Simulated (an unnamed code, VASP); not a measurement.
# Cross-check of RbCdF3 between VASP and the unnamed code

Wanted: the spread between two codes on one cell, functional and k mesh.

Method: plane waves, with VASP 6.6.1 beside it; single point at PBE0, in the unnamed code.

**1. The structure**

The structure is cubic, space group Pm-3m (No. 221). Conventional cell: a = 4.425 Å, b = 4.425 Å, c = 4.425 Å, α = 90.00°, β = 90.00°, γ = 90.00°. Cd has 6 F at 2.21 Å nearest. Nearest to Rb lie 12 F at 3.13 Å. F has 2 Cd at 2.21 Å and 4 Rb at 3.13 Å nearest. Farther neighbours and most contacts between anions are not listed.

Structure file:

```xyz
5
Lattice="4.4250 0.0000 0.0000 0.0000 4.4250 0.0000 0.0000 0.0000 4.4250" Properties=species:S:1:pos:R:3 pbc="T T T"
Cd    2.2125    2.2125    2.2125
Rb    0.0000    0.0000    0.0000
F     0.0000    2.2125    2.2125
F     2.2125    0.0000    2.2125
F     2.2125    2.2125    0.0000
```

**2. VASP: single point, PBE0**

With cell and atoms fixed, the geometry can't cause a difference; cores, projectors, grids and the points listed under the comparison can.

Lines of VASP's logs that name or quote its potential files are left out.

The run reads the wave functions of an earlier VASP run, which isn't shown here.

File INCAR:

```
SYSTEM = RbCdF3
PREC = Accurate
ENCUT = 420
EDIFF = 1E-08
NELM = 100
ISMEAR = 0
SIGMA = 0.01
LREAL = .FALSE.
ALGO = Normal
LHFCALC = .TRUE.
AEXX = 0.25
GGA = PE
LASPH = .TRUE.
NBANDS = 27
PRECFOCK = Fast
LORBIT = 11
LWAVE = .TRUE.
LCHARG = .FALSE.
KPAR = 4
```

File POSCAR:

```
RbCdF3
1.0
    4.4249807300      0.0000000000      0.0000000000
    0.0000000000      4.4249807300      0.0000000000
    0.0000000000      0.0000000000      4.4249807300
Cd Rb F
1 1 3
Direct
    0.5000000000      0.5000000000      0.5000000000
    0.0000000000      0.0000000000      0.0000000000
    0.0000000000      0.5000000000      0.5000000000
    0.5000000000      0.0000000000      0.5000000000
    0.5000000000      0.5000000000      0.0000000000
```

File KPOINTS:

```
Automatic mesh
0
Gamma
4 4 4
0 0 0
```

Potentials, in the order of the species: Cd, Rb_sv and F (PBE family, release 64).

Command:

```sh
> mpirun -np 4 vasp_std
```

Numbers of over 12 decimals in the logs are rounded to 6 here.

Output:

```text
[banner, memory and clock lines left out]
running    4 mpi-ranks, on    1 nodes
 distrk:  each k-point on    1 cores,    4 groups
 distr:  one band on    1 cores,    1 groups

 POSCAR found type information on POSCAR CdRbF
 POSCAR found :  3 types and       5 ions
 LDA part: xc-table for (Slater+PW92), standard interpolation
 found WAVECAR, reading the header
 POSCAR, INCAR and KPOINTS ok, starting setup
 FFT: planning ... GRIDC
 FFT: planning ... GRID_SOFT
 FFT: planning ... GRID
 reading WAVECAR
 the WAVECAR file was read successfully
 initial charge from wavefunction
 entering main loop
       N       E                     dE             d eps       ncg     rms          rms(c)
DAV:   1    -0.258629908879E+02   -0.25863E+02   -0.26966E+00   565   0.123E+01    0.290E+00
DAV:   2    -0.257801213674E+02    0.82870E-01   -0.20972E-01   577   0.374E+00    0.144E+00
DAV:   3    -0.257628317325E+02    0.17290E-01   -0.11421E-01   628   0.240E+00    0.757E-01
DAV:   4    -0.257642378885E+02   -0.14062E-02   -0.71189E-03   637   0.832E-01    0.485E-01
DAV:   5    -0.257634071304E+02    0.83076E-03   -0.18903E-03   639   0.472E-01    0.293E-01
DAV:   6    -0.257633536256E+02    0.53505E-04   -0.41291E-04   594   0.165E-01    0.178E-01
DAV:   7    -0.257633169183E+02    0.36707E-04   -0.23216E-05   698   0.589E-02    0.104E-01
DAV:   8    -0.257633083827E+02    0.85356E-05   -0.21701E-05   618   0.376E-02    0.624E-02
DAV:   9    -0.257633087768E+02   -0.39408E-06   -0.55195E-06   626   0.213E-02    0.394E-02
DAV:  10    -0.257633096081E+02   -0.83129E-06   -0.17520E-06   608   0.132E-02    0.244E-02
DAV:  11    -0.257633103001E+02   -0.69203E-06   -0.71490E-07   618   0.788E-03    0.149E-02
DAV:  12    -0.257633107168E+02   -0.41670E-06   -0.29063E-07   605   0.463E-03    0.908E-03
DAV:  13    -0.257633109448E+02   -0.22801E-06   -0.13438E-07   627   0.303E-03    0.560E-03
DAV:  14    -0.257633110619E+02   -0.11707E-06   -0.60049E-08   605   0.205E-03    0.347E-03
DAV:  15    -0.257633111186E+02   -0.56716E-07   -0.26958E-08   600   0.138E-03    0.215E-03
DAV:  16    -0.257633111451E+02   -0.26528E-07   -0.11786E-08   445   0.914E-04    0.133E-03
DAV:  17    -0.257633111567E+02   -0.11555E-07   -0.63036E-09   440   0.692E-04    0.822E-04
DAV:  18    -0.257633111615E+02   -0.48844E-08   -0.28029E-09   404   0.455E-04
   1 F= -.25763311E+02 E0= -.25763311E+02  d E =-.305377E-19
 writing wavefunctions
```

OUTCAR, selected parts (step 2):

```text
ion  position               nearest neighbor table
   1  0.500  0.500  0.500-   3 2.21   4 2.21   5 2.21   5 2.21   4 2.21   3 2.21   2 3.83   2 3.83
                             2 3.83   2 3.83   2 3.83   2 3.83   2 3.83   2 3.83
   2  0.000  0.000  0.000-   3 3.13   4 3.13   5 3.13   3 3.13   4 3.13   3 3.13   5 3.13   3 3.13
                             4 3.13   5 3.13   4 3.13   5 3.13   1 3.83   1 3.83   1 3.83   1 3.83
   3  0.000  0.500  0.500-   1 2.21   1 2.21   2 3.13   2 3.13   2 3.13   2 3.13
   4  0.500  0.000  0.500-   1 2.21   1 2.21   2 3.13   2 3.13   2 3.13   2 3.13
   5  0.500  0.500  0.000-   1 2.21   1 2.21   2 3.13   2 3.13   2 3.13   2 3.13

  LATTYP: Found a simple cubic cell.
 ALAT       =     4.4249807300

 Subroutine GETGRP returns: Found 48 space group operations
 (whereof 48 operations were pure point group operations)

The static configuration has the point symmetry O_h .

 Found     10 irreducible k-points:

   k-points           NKPTS =     10   k-points in BZ     NKDIM =     64   number of bands    NBANDS=     27

   dimension x,y,z NGX =    30 NGY =   30 NGZ =   30
   dimension x,y,z NGXF=    60 NGYF=   60 NGZF=   60

   ENCUT  =  420.0 eV  30.87 Ry    5.56 a.u.   7.39  7.39  7.39*2*pi/ulx,y,z

   NELECT =      42.0000    total number of electrons

 k-points in reciprocal lattice and weights: Automatic mesh
   0.00000000  0.00000000  0.00000000       0.016
   0.25000000  0.00000000  0.00000000       0.094
   0.50000000  0.00000000  0.00000000       0.047
   0.25000000  0.25000000  0.00000000       0.188
   0.50000000  0.25000000  0.00000000       0.188
   0.50000000  0.50000000  0.00000000       0.047
   0.25000000  0.25000000  0.25000000       0.125
   0.50000000  0.25000000  0.25000000       0.188
   0.50000000  0.50000000  0.25000000       0.094
   0.50000000  0.50000000  0.50000000       0.016

  exchange ACFDT corr.  =         0.00000000  see jH, gK, PRB 81, 115126

 average (electrostatic) potential at core
       1 -32.8817       2 -33.0197       3 -70.7359       4 -70.7359       5 -70.7359

 E-fermi :  -3.1972

 k-point     1 :       0.0000    0.0000    0.0000
  band No.  band energies     occupation
    ...
     17      -5.2047      2.00000
     18      -5.2047      2.00000
     19      -4.9929      2.00000
     20      -4.9929      2.00000
     21      -4.9929      2.00000
     22       2.6932      0.00000
     23       7.5325      0.00000
     24       7.5325      0.00000
     25       8.6719      0.00000
     26      10.2768      0.00000
    ...

 k-point     2 :       0.2500    0.0000    0.0000
  band No.  band energies     occupation
    ...
     17      -5.1757      2.00000
     18      -5.1757      2.00000
     19      -5.0703      2.00000
     20      -4.9955      2.00000
     21      -4.9955      2.00000
     22       3.6887      0.00000
     23       7.6633      0.00000
     24       7.9350      0.00000
     25       9.1386      0.00000
     26       9.9895      0.00000
    ...

 k-point     3 :       0.5000    0.0000    0.0000
  band No.  band energies     occupation
    ...
     17      -5.1661      2.00000
     18      -5.1661      2.00000
     19      -4.9713      2.00000
     20      -4.9713      2.00000
     21      -4.9205      2.00000
     22       5.3355      0.00000
     23       6.6422      0.00000
     24       8.3886      0.00000
     25       9.7873      0.00000
     26       9.7873      0.00000
    ...

  energy-cutoff  :      420.00
  volume of cell :       86.64
      direct lattice vectors                 reciprocal lattice vectors
     4.424980730  0.000000000  0.000000000     0.225989685  0.000000000  0.000000000
     0.000000000  4.424980730  0.000000000     0.000000000  0.225989685  0.000000000
     0.000000000  0.000000000  4.424980730     0.000000000  0.000000000  0.225989685

 POSITION                                       TOTAL-FORCE (eV/Angst)
 -----------------------------------------------------------------------------------
      2.21249      2.21249      2.21249         0.000000      0.000000      0.000000
      0.00000      0.00000      0.00000         0.000000      0.000000      0.000000
      0.00000      2.21249      2.21249         0.000000      0.000000      0.000000
      2.21249      0.00000      2.21249         0.000000      0.000000      0.000000
      2.21249      2.21249      0.00000         0.000000      0.000000      0.000000
 -----------------------------------------------------------------------------------
    total drift:                               -0.000000      0.000000     -0.000000

  FREE ENERGIE OF THE ION-ELECTRON SYSTEM (eV)
  ---------------------------------------------------
  free  energy   TOTEN  =       -25.7633111615 eV

  energy  without entropy=      -25.7633111615  energy(sigma->0) =      -25.76331116

 total charge
# of ion       s       p       d       tot
------------------------------------------
    1        0.231   0.222   9.734  10.187
    2        1.937   5.421   0.011   7.369
    3        1.765   4.394   0.000   6.159
    4        1.765   4.394   0.000   6.159
    5        1.765   4.394   0.000   6.159
--------------------------------------------------
tot          7.461  18.825   9.745  36.031

[... 3 further parts left out ...]
```

The gap is read on the k-mesh alone, so it is an upper bound where the band edges lie off the mesh.

**3. The unnamed code: single point, PBE0**

The unnamed code runs on its default PAW (the set named soft_2) files.

The same cell, functional, mesh and smearing now go to the unnamed code, which takes its cutoff from its data sets.

File input.yaml:

```yaml
crystal:
  lattice:
    - [4.42498073, 0.0, 0.0]
    - [0.0, 4.42498073, 0.0]
    - [0.0, 0.0, 4.42498073]
  atoms:
    - { symbol: Cd, position: [0.5, 0.5, 0.5] }
    - { symbol: Rb, position: [0.0, 0.0, 0.0] }
    - { symbol: F, position: [0.0, 0.5, 0.5] }
    - { symbol: F, position: [0.5, 0.0, 0.5] }
    - { symbol: F, position: [0.5, 0.5, 0.0] }
hamiltonian:
  xc: pbe0
  pseudopotentials: { kind: paw }
kpoints:
  mp_grid: { grid: [4, 4, 4] }
scf:
  occupations: { method: gaussian, width: 0.01 }
  n_extra_bands: 5
output:
  forces: true
  stress: true
  eigenvalues: true
  write_density: true
  write_potential: true
  elf: true
  volumetric_format: npy
```

Command:

```sh
> dft run input.yaml --threads 4 --pin off --max-ram 9216MiB --backend cpu --events-out ev --progress --plain --runs-dir out
```

Output:

```text
Warning: output.stress: scf.convergence.dr2_threshold = 1e-7 eV (the SCF's general default) is looser than the 5e-10 eV advised for a printed stress (1e-10 eV for each atom of the cell: 5). What an SCF threshold leaves in a stress goes as its square root, and in the free energy as the threshold itself, and one threshold admits the most on a small cell: [figures from the program's tests cut] Set scf.convergence.dr2_threshold to 5e-10 eV or tighter. The threshold is an SCF's pass mark: one that does not reach it within its budget of iterations ends unconverged, or closes short of it on a stop that the run arms, and scf.convergence.dr2_threshold's page says what that costs each kind of run
Warning: output.stress: scf.exx.energy_threshold = 1e-6 eV is looser than the 5e-8 eV advised for a stress under a hybrid functional (1e-8 eV for each atom of the cell: 5). Every SCF of the exchange loop can meet its threshold on dr2 while the loop round them stops early: no threshold on dr2 bounds what that leaves in the stress. Set scf.exx.energy_threshold to 5e-8 eV or tighter. The threshold is the loop's pass mark: a loop that does not reach it within its budget of cycles ends unconverged, and scf.exx.energy_threshold's page has the law
scf.n_extra_bands = 5 over 25 filled bands (N_el = 50.0): the run solves 30 bands
Engine: dft, aarch64-unknown-linux-gnu
Pseudopotentials: kind: paw
Pseudopotential: Cd, paw, valence charge 20, recommended cutoff 420 eV (normal), Cd.paw
Pseudopotential: Rb, paw, valence charge 9, recommended cutoff 420 eV (normal), Rb.paw
Pseudopotential: F, paw, valence charge 7, recommended cutoff 420 eV (normal), F.paw
Functional definition: PBE0
  parameter a = 0.25
  parameter kappa = 0.804
  parameter beta = 0.066725
  exchange = (1 - a)*pbe_x(kappa = kappa, mu = beta*pi^2/3) + a*exact_x
  correlation = pbe_c(beta = beta)
Crystal: 5 atoms, lattice volume = 86.643 Å³
Basis set: ecut = 420 eV, 1743 PW (Γ), exchange–correlation on 60×60×60 points (8 copies of the dense FFT grid, shifted against one another)
Bands: 30, of which v1, the nominal top of the filled ones, is band 25 counted from 1 (24 counted from 0)
Symmetry: 48 space group operations
Space group: Pm-3m (ITA 221), of the structure as read, at distance tolerance 4.4e-5 Å
k-points: 10 of 64
Non-local potential: Cd, projectors of the file, l = 0: 3, l = 1: 2, l = 2: 2, l = 3: 1
Non-local potential: Rb, projectors of the file, l = 0: 3, l = 1: 2, l = 2: 2
Non-local potential: F, projectors of the file, l = 0: 2, l = 1: 2, l = 2: 1
PAW form: soft (Blöchl's): semilocal exchange-correlation on the pseudo side does not see the compensation charge
PAW frozen core: Cd, regenerated for the run's functional, and the local potential with it (the file was generated under x = pbe(κ = 0.804, μ = 0.219515), c = pbe(β = 0.066725))
PAW frozen core: Rb, regenerated for the run's functional, and the local potential with it (the file was generated under x = pbe(κ = 0.804, μ = 0.219515), c = pbe(β = 0.066725))
PAW frozen core: F, regenerated for the run's functional, and the local potential with it (the file was generated under x = pbe(κ = 0.804, μ = 0.219515), c = pbe(β = 0.066725))
PAW one-centre angular grid: Cd, 590 points (default); XC on 64 Gauss nodes
PAW one-centre angular grid: Rb, 110 points (default); XC on 64 Gauss nodes
PAW one-centre angular grid: F, 110 points (default); XC on 64 Gauss nodes
Initial density: superposition of atomic densities (neutral atoms: chi_scale 0, normalization atom), corrected by the library's trained network
Initial wavefunctions: pseudopotential atomic-orbital guess
Functional: x = pbe(κ = 0.804, μ = 0.219515), c = pbe(β = 0.066725), warm-up for x = 0.75 pbe(κ = 0.804, μ = 0.219515) + 0.25 exact, c = pbe(β = 0.066725)
SCF iter   1: F=—  HF=-13950.735501 eV  |F-HF|=—  |Δ(HF+E_count)|=         —  Δρ=1.21e-3  dr2=8.32e-4  ethr=1.77e-3  ⟨swp⟩=2.0  Hψ=1942  notcnv=0
preconditioner: auto → none  [insulator: Δε(μ)=3.210 eV  Ē_g=15.897 eV  σ=0.010 eV  W_gap=1.00  n_scr=26 (ndim 8)  ℏωp=25.9 eV  f_vac=0.093  D(μ)=0.00/eV (n_scr^D=0)]
iter 2 solved again at ethr=6.76e-8 eV; its pass at ethr=1.66e-6 eV (dr2=3.38e-5 eV) is discarded
SCF iter   2: F=-13950.735633 eV  HF=-13950.735546 eV  |F-HF|=8.69e-5  |Δ(HF+E_count)|=   4.45e-5  Δρ=3.06e-4  dr2=3.38e-5  ethr=6.76e-8  ⟨swp⟩=3.4  Hψ=1505  notcnv=0  defer=6
SCF 1 stopped early in 2 iterations: F = -13950.735633 eV  dr2 = 3.38e-5
  greatest PAW one-centre occupation: 1.001 electrons in one spin orbital (limit 2), on the Cd atom at site 0 (counted from 0), in its partial waves of l = 1
Initial density: handed on by an earlier stage of this run
Initial wavefunctions: those handed on with the density
Functional: x = 0.75 pbe(κ = 0.804, μ = 0.219515) + 0.25 exact, c = pbe(β = 0.066725)
Frozen-core exchange: fock
SCF iter   1: F=—  HF=-13956.004246 eV  |F-HF|=—  |Δ(HF+E_count)|=         —  Δρ=8.72e-3  dr2=6.81e-2  ethr=6.76e-7  ⟨swp⟩=7.2  Hψ=1470  notcnv=0
preconditioner: auto → none  [insulator: Δε(μ)=6.039 eV  Ē_g=19.294 eV  σ=0.010 eV  W_gap=1.00  n_scr=26 (ndim 8)  ℏωp=25.9 eV  f_vac=0.092  D(μ)=0.00/eV (n_scr^D=0)]
SCF iter   2: F=—  HF=-13955.986079 eV  |F-HF|=—  |Δ(HF+E_count)|=   1.82e-2  Δρ=5.52e-3  dr2=1.03e-2  ethr=6.76e-7  ⟨swp⟩=5.1  Hψ=1203  notcnv=0
SCF iter   3: F=—  HF=-13956.003224 eV  |F-HF|=—  |Δ(HF+E_count)|=   1.71e-2  Δρ=2.47e-3  dr2=3.88e-3  ethr=6.76e-7  ⟨swp⟩=4.8  Hψ=1103  notcnv=0
SCF iter   4: F=—  HF=-13956.002152 eV  |F-HF|=—  |Δ(HF+E_count)|=   1.07e-3  Δρ=8.70e-4  dr2=4.79e-4  ethr=6.76e-7  ⟨swp⟩=3.9  Hψ=824  notcnv=0
SCF iter   5: F=—  HF=-13956.002897 eV  |F-HF|=—  |Δ(HF+E_count)|=   7.45e-4  Δρ=6.31e-4  dr2=2.54e-4  ethr=6.48e-7  ⟨swp⟩=3.8  Hψ=769  notcnv=0
SCF iter   6: F=-13956.002835 eV  HF=-13956.002820 eV  |F-HF|=1.53e-5  |Δ(HF+E_count)|=   7.64e-5  Δρ=4.94e-5  dr2=2.01e-6  ethr=4.63e-7  ⟨swp⟩=3.6  Hψ=707  notcnv=0
SCF 2 stopped early in 6 iterations: F = -13956.002835 eV  dr2 = 2.01e-6
  greatest PAW one-centre occupation: 1.002 electrons in one spin orbital (limit 2), on the Cd atom at site 0 (counted from 0), in its partial waves of l = 1
hybrid outer 1: dexx = +2.309e-2 eV, tail = 5.52e-5 eV
Frozen-core exchange: fock
SCF iter   1: F=—  HF=-13956.003258 eV  |F-HF|=—  |Δ(HF+E_count)|=         —  Δρ=7.42e-5  dr2=3.21e-6  ethr=5.52e-7  ⟨swp⟩=4.0  Hψ=716  notcnv=0
preconditioner: auto → none  [insulator: Δε(μ)=5.976 eV  Ē_g=19.210 eV  σ=0.010 eV  W_gap=1.00  n_scr=26 (ndim 8)  ℏωp=25.9 eV  f_vac=0.116  D(μ)=0.00/eV (n_scr^D=0)]
SCF iter   2: F=—  HF=-13956.003257 eV  |F-HF|=—  |Δ(HF+E_count)|=   5.56e-7  Δρ=2.36e-5  dr2=2.45e-7  ethr=4.77e-9  ⟨swp⟩=3.2  Hψ=693  notcnv=0
SCF iter   3: F=—  HF=-13956.003258 eV  |F-HF|=—  |Δ(HF+E_count)|=   4.73e-7  Δρ=7.87e-6  dr2=3.45e-8  ethr=3.28e-10  ⟨swp⟩=3.5  Hψ=748  notcnv=0
SCF iter   4: F=-13956.003258 eV  HF=-13956.003258 eV  |F-HF|=5.97e-9  |Δ(HF+E_count)|=   8.34e-9  Δρ=3.76e-6  dr2=6.79e-9  ethr=5.31e-11  ⟨swp⟩=4.0  Hψ=851  notcnv=0
SCF 3 converged in 4 iterations: F = -13956.003258 eV  dr2 = 6.79e-9
  Residual-converged pass: ⟨swp⟩=3.0  Hψ=579  notcnv=0  max |occ|·‖R‖ = 2.4e-6 eV (tolerance 2.4e-6 eV)  dr2=6.78e-9  dr2_onsite=8.25e-10  max |Δocc| = 0.0e0
hybrid outer 2: dexx = +8.768e-7 eV, tail = 5.74e-8 eV, Δε = 3.70e-3 eV (about 1.40e-4 eV left of the loop's levels)
hybrid SCF converged: 2 outer / 10 inner (+2 warm-up), last move |dexx| = 8.77e-7 eV, tail = 5.74e-8 eV
Stability not checked: this state was not tested for a lower state beside it, because the functional holds exact exchange (a hybrid, or Hartree-Fock), whose exchange loop this test does not read (fock_operator; see scf.lower_state_search)
Free energy (F): -13956.003258 eV
Frozen-core exchange: fock
Harris-Foulkes:  -13956.003258 eV  (|F-HF|=5.97e-9)
Internal energy: -13956.003258 eV  (E = F + TS)
E sigma→0 (E₀):  -13956.003258 eV
Fermi energy:    5.545873 eV
--- Per-component energies (eV) ---
  E_band       = -785.451410
  E_kinetic    = 1325.422901
  E_local      = -6479.606075  (includes V_loc(G=0)·N_el)
  E_nonlocal   = 426.827686
  E_hartree    = 2770.008415
  E_xc         = -421.936726
  E_vxc        = -513.436408  (∫ρ·V_xc dr)
  E_exx        = -209.491225  (= α·E_x^exact, valence–valence)
  E_paw        = -7229.225926  (= ΣΔE_a)
  E_vpaw       = -665.703457  (= ΣTr[D̂ρ^β])
  E_aug_tail   = 0.006183  (compensation charges beyond the density's cutoff)
  E_ewald      = -4136.958667
  E_core_change = -1.049825  (= ΣΔE_core)
  E_smearing   = -0.000000  (= −TS)
  E_closure    = 0.000000  (closes the sum)
  Σ components = -13956.003258   (vs F -13956.003258, Δ=-1.82e-12)
--- Forces (eV/Å), atoms counted from 1 ---
  atom   1  Cd     0.00000000    -0.00000000    -0.00000000
  atom   2  Rb    -0.00000000     0.00000000    -0.00000000
  atom   3  F      0.00000000     0.00000000    -0.00000000
  atom   4  F     -0.00000000    -0.00000000    -0.00000000
  atom   5  F     -0.00000000     0.00000000    -0.00000000
  max |Σ_I F_I| component: 2.90e-28 eV/Å
--- Stress (GPa, compression-positive) ---
        0.754734       0.000000       0.000000
        0.000000       0.754734       0.000000
        0.000000       0.000000       0.754734
  P = ⅓ Tr σ = 0.7547 GPa (7.547 kbar)
--- Band table (eV; the first three rows and the last of 10) ---
  k-point 0: bands = [... 21 lower, 0.6211, 0.8221, 0.8221, 0.8221, 8.5334, 13.3546, 13.3546, 14.4933, ... 1 higher]
  k-point 1: bands = [... 21 lower, 0.6464, 0.7458, 0.8230, 0.8230, 9.5262, 13.4838, 13.7544, 14.9533, ... 1 higher]
  k-point 2: bands = [... 21 lower, 0.6524, 0.8534, 0.8534, 0.8991, 11.1705, 12.4609, 14.2036, 15.5871, ... 1 higher]
  k-point 9: bands = [... 21 lower, 1.0507, 1.0507, 2.5582, 2.5582, 12.9437, 12.9437, 12.9437, 14.4847, ... 1 higher]
```

Elapsed: 11 s, on 4 threads of Arm Neoverse V2, shared host; peak memory 1.4 GiB; 36 s of CPU time.

The run ends at a pressure of 0.75 GPa.

**4. Side by side**

Known differences besides the potentials themselves: exact exchange at q = 0 is treated differently, which shows on coarse meshes; VASP keeps PBE cores, the unnamed code makes them for the functional; the data sets hold 50 valence electrons in the unnamed code (default PAW (the set named soft_2) files) and 42 in VASP; VASP takes a coarser grid for exact exchange (PRECFOCK = Fast). Total energies have different zeros and are not compared.

Both answers:

```csv
quantity,unnamed code,VASP,difference
gap on the k mesh (eV),5.975,5.951,+0.024
```

A gap on the mesh is an upper bound, since the band edges may lie between its points.

**5. Outcome**

```json
{
 "difference in gap on the k mesh (single point, PBE0)": "0.024 eV"
}
```

In words: The difference in gap on the k mesh is 0.024 eV (single point, PBE0), within the 0.08 eV picked in this series as the mark of a large difference. How closely two codes agree says nothing of how well the functional describes the real material.

[Lines on the potential files, build, host, timing and source positions are cut from VASP's logs without a mark.]

[Logs are printed without paths, hosts, clocks, repeated set-up lines and the standing remarks that a program may print on its own settings, such as how far it seeks lower states.]

[Hosts, paths, dates, database ids (printed as entryN), source tags and the programs' standing remarks are cut or masked in the printed files.]
